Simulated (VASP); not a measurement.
# CdPt (P4/mmm) in VASP: notebook

The runs below take CdPt through single point, with r2SCAN.

Program: VASP 6.6.1. These are calculated values, not measurements. Logs are shortened: lines on timing, memory, paths and dates and some standing lists are left out, and cuts for length are marked.

## (1) The cell of the first run

Symmetry: P4/mmm, No. 123, tetragonal system. The conventional cell has a = 2.960 Å, b = 2.960 Å, c = 3.814 Å, α = 90.00°, β = 90.00°, γ = 90.00°. Cd (site symmetry 4/mmm) has 8 Pt at 2.83 Å and 6 Cd at 2.96 to 3.81 Å within 3.9 Å. Pt (site symmetry 4/mmm) has 8 Cd at 2.83 Å and 6 Pt at 2.96 to 3.81 Å within 3.9 Å.

## (2) Single point, r2SCAN

POSCAR

```
CdPt
1.0
    2.9603669483      0.0000000000      0.0000000000
    0.0000000000      2.9603669483      0.0000000000
    0.0000000000      0.0000000000      3.8137316988
Cd Pt
1 1
Direct
    0.0000000000      0.0000000000      0.0000000000
    0.5000000000      0.5000000000      0.5000000000
```

INCAR.step1

```
SYSTEM = CdPt
PREC = Accurate
ENCUT = 520
ISMEAR = 1
SIGMA = 0.1
LREAL = .False.
LASPH = .True.
NELM = 80
NBANDS = 18
GGA = PE
ALGO = Normal
EDIFF = 1E-4
LWAVE = .True.
LCHARG = .False.
```

INCAR.step2

```
SYSTEM = CdPt
PREC = Accurate
ENCUT = 520
EDIFF = 1E-6
ISMEAR = 1
SIGMA = 0.1
LREAL = .False.
LASPH = .True.
NELM = 80
ALGO = Normal
ISIF = 2
LWAVE = .False.
LCHARG = .False.
METAGGA = R2SCAN
LMIXTAU = .True.
NBANDS = 18
ISTART = 1
```

KPOINTS

```
Automatic mesh
0
Gamma
  8 8 6
  0 0 0
```

Potentials or basis: VASP PAW PBE potentials, release 64 (Cd, Pt).

Command:

```
$ cat potpaw_PBE.64/Cd/POTCAR potpaw_PBE.64/Pt/POTCAR > POTCAR
$ cp INCAR.step1 INCAR
$ mpirun -np 1 vasp_std > vasp.out
$ cp INCAR.step2 INCAR
$ mpirun -np 1 vasp_std > vasp.out
```

OUTCAR:

```text
SYSTEM = CdPt
   PREC = Accurate
   ENCUT = 520
   EDIFF = 1E-6
   ISMEAR = 1
   LREAL = .False.
   LASPH = .True.
   NELM = 80
   ISIF = 2
   METAGGA = R2SCAN
   ISTART = 1

 ion  position               nearest neighbor table
   1  0.000  0.000  0.000-   2 2.83   2 2.83   2 2.83   2 2.83   2 2.83   2 2.83   2 2.83   2 2.83

   2  0.500  0.500  0.500-   1 2.83   1 2.83   1 2.83   1 2.83   1 2.83   1 2.83   1 2.83   1 2.83

  LATTYP: Found a simple tetragonal cell.
 ALAT       =     2.9603669483
 C/A-ratio  =     1.2882631665

  Lattice vectors:

 A1 = (   2.9603669483,   0.0000000000,   0.0000000000)
 A2 = (   0.0000000000,   2.9603669483,   0.0000000000)
 A3 = (   0.0000000000,   0.0000000000,   3.8137316988)

Analysis of symmetry for initial positions (statically):
=====================================================================
 Subroutine PRICEL returns:
 Original cell was already a primitive cell.

 Routine SETGRP: Setting up the symmetry group for a
 simple tetragonal supercell.

 Subroutine GETGRP returns: Found 16 space group operations
 (whereof 16 operations were pure point group operations)
 out of a pool of 16 trial point group operations.

The static configuration has the point symmetry D_4h.

Analysis of symmetry for dynamics (positions and initial velocities):
=====================================================================
 Subroutine PRICEL returns:
 Original cell was already a primitive cell.

 Routine SETGRP: Setting up the symmetry group for a
 simple tetragonal supercell.

 Subroutine GETGRP returns: Found 16 space group operations
 (whereof 16 operations were pure point group operations)
 out of a pool of 16 trial point group operations.

The dynamic configuration has the point symmetry D_4h.

 Subroutine INISYM returns: Found 16 space group operations
 (whereof 16 operations are pure point group operations),
 and found     1 'primitive' translations

----------------------------------------------------------------------------------------

                                     Primitive cell

  volume of cell :      33.4227

  direct lattice vectors                    reciprocal lattice vectors
     2.960366948  0.000000000  0.000000000     0.337795962  0.000000000  0.000000000
     0.000000000  2.960366948  0.000000000     0.000000000  0.337795962  0.000000000
     0.000000000  0.000000000  3.813731699     0.000000000  0.000000000  0.262210370

  length of vectors
     2.960366948  2.960366948  3.813731699     0.337795962  0.337795962  0.262210370

  position of ions in fractional coordinates (direct lattice)
     0.000000000  0.000000000  0.000000000
     0.500000000  0.500000000  0.500000000

  ion indices of the primitive-cell ions
   primitive index   ion index
                 1           1
                 2           2

----------------------------------------------------------------------------------------

 KPOINTS: Automatic mesh

Automatic generation of k-mesh.
 Grid dimensions read from file:
 generate k-points for:    8    8    6

 Generating k-lattice:

  Cartesian coordinates                     Fractional coordinates (reciprocal lattice)
     0.042224495  0.000000000  0.000000000     0.125000000  0.000000000  0.000000000
     0.000000000  0.042224495  0.000000000     0.000000000  0.125000000  0.000000000
     0.000000000  0.000000000  0.043701728     0.000000000  0.000000000  0.166666667

  Length of vectors
     0.042224495  0.042224495  0.043701728

  Shift w.r.t. Gamma in fractional coordinates (k-lattice)
     0.000000000  0.000000000  0.000000000

 Subroutine IBZKPT returns following result:
 ===========================================

 Found     60 irreducible k-points:

 Following reciprocal coordinates:
            Coordinates               Weight
  0.000000  0.000000  0.000000      1.000000
  0.125000  0.000000  0.000000      4.000000
  0.250000  0.000000  0.000000      4.000000
  0.375000  0.000000  0.000000      4.000000
  0.500000  0.000000  0.000000      2.000000
  0.125000  0.125000  0.000000      4.000000
[... 16 lines left out ...]
  0.375000  0.125000  0.166667     16.000000
  0.500000  0.125000  0.166667      8.000000
 [... further k-points ...]
   k-points           NKPTS =     60   k-points in BZ     NKDIM =     60   number of bands    NBANDS=     18
   number of dos      NEDOS =    301   number of ions     NIONS =      2
   total plane-waves  NPLWV =  16128
   dimension x,y,z NGX =    24 NGY =   24 NGZ =   28
   dimension x,y,z NGXF=    48 NGYF=   48 NGZF=   56
   ions per type =               1   1
   NGX,Y,Z   is equivalent  to a cutoff of  13.48, 13.48, 12.21 a.u.
   NGXF,Y,Z  is equivalent  to a cutoff of  26.96, 26.96, 24.41 a.u.
 SYSTEM =  CdPt
   PREC   = accura    normal or accurate (medium, high low for compatibility)
   ISTART =      1    job   : 0-new  1-cont  2-samecut
   ICHARG =      0    charge: 1-file 2-atom 10-const
   ISPIN  =      1    spin polarized calculation?
   LNONCOLLINEAR =      F non collinear calculations
   LSORBIT =      F    spin-orbit coupling
   LASPH  =      T    aspherical Exc in radial PAW
   ENCUT  =  520.0 eV  38.22 Ry    6.18 a.u.   5.50  5.50  7.09*2*pi/ulx,y,z
   NELM   =     80;   NELMIN=  2; NELMDL=  0     # of ELM steps
   EDIFF  = 0.1E-05   stopping-criterion for ELM
   LREAL  =      F    real-space projection
   EDIFFG = 0.1E-04   stopping-criterion for IOM
   NSW    =      0    number of steps for IOM
   IBRION =     -1    ionic relax: 0-MD 1-quasi-New 2-CG
   NFREE  =      0    steps in history (QN), initial steepest desc. (CG)
   ISIF   =      2    stress and relaxation
   ISYM   =      2    0-nonsym 1-usesym 2-fastsym
   POTIM  = 0.5000    time-step for ionic-motion
   TEBEG  =    0.0;   TEEND  =   0.0 temperature during run
   PSTRESS=    0.0 pullay stress
   NELECT =      22.0000    total number of electrons
   NUPDOWN=      -1.0000    fix difference up-down
   EMIN   =  10.00;   EMAX   =-10.00  energy-range for DOS
   EFERMI =   0.00;   METHOD = LEGACY
   ISMEAR =     1;   SIGMA  =   0.10  broadening in eV -4-tet -1-fermi 0-gaus
   EFERMI_NEDOS =   21; number of points for ismear=-14 and -15
   IALGO  =     38    algorithm
   IMIX   =      4    mixing-type and parameters
     AMIX     =   0.40;   BMIX     =  1.00
     AMIX_MAG =   1.60;   BMIX_MAG =  1.00
  volume/ion in A,a.u.               =      16.71       112.77
  Fermi-wavevector in a.u.,A,eV,Ry     =   1.424083  2.691127 27.592785  2.028013
  Thomas-Fermi vector in A             =   2.544612
   LORBIT       =      0    0 simple, 1 ext, 2 COOP (PROOUT), +10 PAW based schemes
   METAGGA = R2SCAN    functional components
   LHFCALC =     F    Hartree Fock is set to
   AEXX    =    0.0000 exact exchange contribution
   IVDW    =     0    specifies the selected vdW correction
   LEPSILON=     F    determine dielectric tensor
   LRPA    =     F    only Hartree local field effects (RPA)
 non-spin polarized calculation
 Methfessel and Paxton  Order N= 1 SIGMA  =   0.10
  energy-cutoff  :      520.00
  volume of cell :       33.42
 maximum number of plane-waves:       926
 NGX is ok and might be reduce to    24
   NGX = 11   NGY = 11   NGZ = 15

 number of electron      22.0000000 magnetization

 Free energy of the ion-electron system (eV)
  ---------------------------------------------------
  ext. energy  EPLUGINS =         0.00000000
  ---------------------------------------------------
  free energy    TOTEN  =       -72.35202064 eV

  energy without entropy =      -72.35069402  energy(sigma->0) =      -72.35157844

 E-fermi :   6.7019     XC(G=0): -13.5933

 val. band max:        6.6571861106   @ k =   0.2500   0.0000   0.3333
 cond. band min:       6.7205129472   @ k =   0.3750   0.2500   0.5000
 fundamental gap:      0.0633268366
 Fermi energy:         6.7019384412

 k-point     1 :       0.0000    0.0000    0.0000
  band No.  band energies     occupation
      1      -3.2716      2.00000
      2      -3.2595      2.00000
      3      -2.9841      2.00000
      4      -2.0716      2.00000
      5      -2.0716      2.00000
      6      -1.7522      2.00000
[... 10 lines left out ...]
     17      23.0587      0.00000
     18      23.2741      0.00000

 k-point     2 :       0.1250    0.0000    0.0000
  band No.  band energies     occupation
      1      -3.1875      2.00000
      2      -2.9322      2.00000
      3      -2.8400      2.00000
      4      -2.1498      2.00000
      5      -2.0411      2.00000
      6      -1.8172      2.00000
[... 10 lines left out ...]
     17      22.9644      0.00000
     18      25.1489      0.00000

 k-point     3 :       0.2500    0.0000    0.0000
  band No.  band energies     occupation
      1      -3.0258      2.00000
      2      -2.5671      2.00000
      3      -2.3332      2.00000
      4      -1.9706      2.00000
      5      -1.9662      2.00000
      6      -1.8672      2.00000
[... 10 lines left out ...]
     17      22.4928      0.00000
     18      24.1316      0.00000

 k-point     4 :       0.3750    0.0000    0.0000
  band No.  band energies     occupation
      1      -2.8834      2.00000
      2      -2.5091      2.00000
      3      -2.2251      2.00000
      4      -2.1193      2.00000
      5      -1.8891      2.00000
      6      -0.4081      2.00000
[... 375 lines left out ...]
      4      -2.1493      2.00000
      5      -2.1180      2.00000
      6      -0.9863      2.00000
[... 10 lines left out ...]
     17      23.1329      0.00000
     18      24.5994      0.00000

 k-point    23 :       0.3750    0.1250    0.1667
  band No.  band energies     occupation
      1      -2.7365      2.00000
      2      -2.6961      2.00000
      3      -2.3230      2.00000
      4      -2.1485      2.00000
      5      -2.0682      2.00000
      6       0.3955      2.00000
[... 10 lines left out ...]
     17      22.2538      0.00000
     18      23.1341      0.00000

 k-point    24 :       0.5000    0.1250    0.1667
  band No.  band energies     occupation
      1      -2.8071      2.00000
      2      -2.6580      2.00000
      3      -2.3912      2.00000
      4      -2.1116      2.00000
      5      -1.9817      2.00000
      6       1.5655      2.00000
[... 10 lines left out ...]
     17      20.7389      0.00000
     18      21.7836      0.00000

 [... further k-points ...]

------------------------ aborting loop because EDIFF is reached ----------------------------------------

  FORCE on cell =-STRESS in cart. coord.  units (eV):
  Direction    XX          YY          ZZ          XY          YZ          ZX
  --------------------------------------------------------------------------------------
  -------------------------------------------------------------------------------------
  Total        0.8112729      0.8112729      1.1060339      0.0000000     -0.0000000      0.0000000
  in kB       38.8898537     38.8898537     53.0197630      0.0000000     -0.0000000      0.0000000
  external PRESSURE =      43.5998235 kB  Pullay stress =       0.0000000 kB

 VOLUME and BASIS-vectors are now :
 -----------------------------------------------------------------------------
  energy-cutoff  :      520.00
  volume of cell :       33.42
      direct lattice vectors                 reciprocal lattice vectors
     2.960366948  0.000000000  0.000000000     0.337795962  0.000000000  0.000000000
     0.000000000  2.960366948  0.000000000     0.000000000  0.337795962  0.000000000
     0.000000000  0.000000000  3.813731699     0.000000000  0.000000000  0.262210370

 POSITION                                       TOTAL-FORCE (eV/Angst)
 -----------------------------------------------------------------------------------
      0.00000      0.00000      0.00000         0.000000      0.000000      0.000000
      1.48018      1.48018      1.90687         0.000000      0.000000      0.000000
 -----------------------------------------------------------------------------------
    total drift:                                0.000000      0.000000     -0.000000

  FREE ENERGIE OF THE ION-ELECTRON SYSTEM (eV)
  ---------------------------------------------------
  free  energy   TOTEN  =       -72.3520206449 eV

  energy  without entropy=      -72.3506940223  energy(sigma->0) =      -72.35157844
```

Wall time 98 s (1 thread of Intel Xeon (Emerald Rapids), shared host); peak memory 0.17 GiB.

What came out:

| Quantity | Value |
| --- | --- |
| Free energy | -72.3520 eV |
| Pressure | 4.4 GPa |
| Band gap on the k mesh | zero (bands 11 and 12 overlap by 6.01 eV) |

Stress tensor (GPa, compression positive):
```
3.89 0.00 0.00
0.00 3.89 0.00
0.00 0.00 5.30
```

Caveat: the cell stands under pressure; the PAW data sets were made with another functional, which shifts forces and pressure a little; spin-orbit coupling is left out, which moves the levels of the heavy elements.

(Continued in part 2 of 2.)

The gap in the log of VASP goes by the Fermi energy; the results here count the filled bands.